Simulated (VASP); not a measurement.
Here is a VASP 6.6.1 calculation.

File INCAR:

```
ALGO = Fast ; EDIFF = 1E-7
ENCUT = 520 ; GGA = PE
ISIF = 2 ; ISMEAR = 0
LASPH = True ; LCHARG = True
LELF = True ; LREAL = False
LVHAR = True ; LWAVE = False
NBANDS = 26 ; NELM = 100
PREC = Accurate ; SIGMA = 0.1
```

KPOINTS

```
k-points
0
Gamma
  6 6 6
```

The input POSCAR:

```
ScTlTe2
1.0
    2.1369030000      1.2337410000      8.0731670000
   -2.1369030000      1.2337410000      8.0731670000
    0.0000000000     -2.4674820000      8.0731670000
Sc Tl Te
1 1 2
Direct
    0.0000000000      0.0000000000      0.0000000000
    0.5000000000      0.5000000000      0.5000000000
    0.7344850000      0.7344850000      0.7344850000
    0.2655150000      0.2655150000      0.2655150000
```

Potentials or basis: VASP PAW PBE potentials, release 64 (Sc_sv, Tl_d, Te).

Run with:

```console
$ cat potpaw_PBE.64/Sc_sv/POTCAR potpaw_PBE.64/Tl_d/POTCAR potpaw_PBE.64/Te/POTCAR > POTCAR
$ mpirun -np 1 vasp_std > vasp.out
```

(1) Estimate the largest force.

(2) Predict the pressure.

## Answers

(1) 0.013 eV/Å.

(2) 0.2 GPa.

Cost: the PBE single point behind this (4 atoms in its input) took 14 min of wall time on one MPI rank of AMD EPYC 7R13 (Zen 3). The host was shared, so the time is rough.
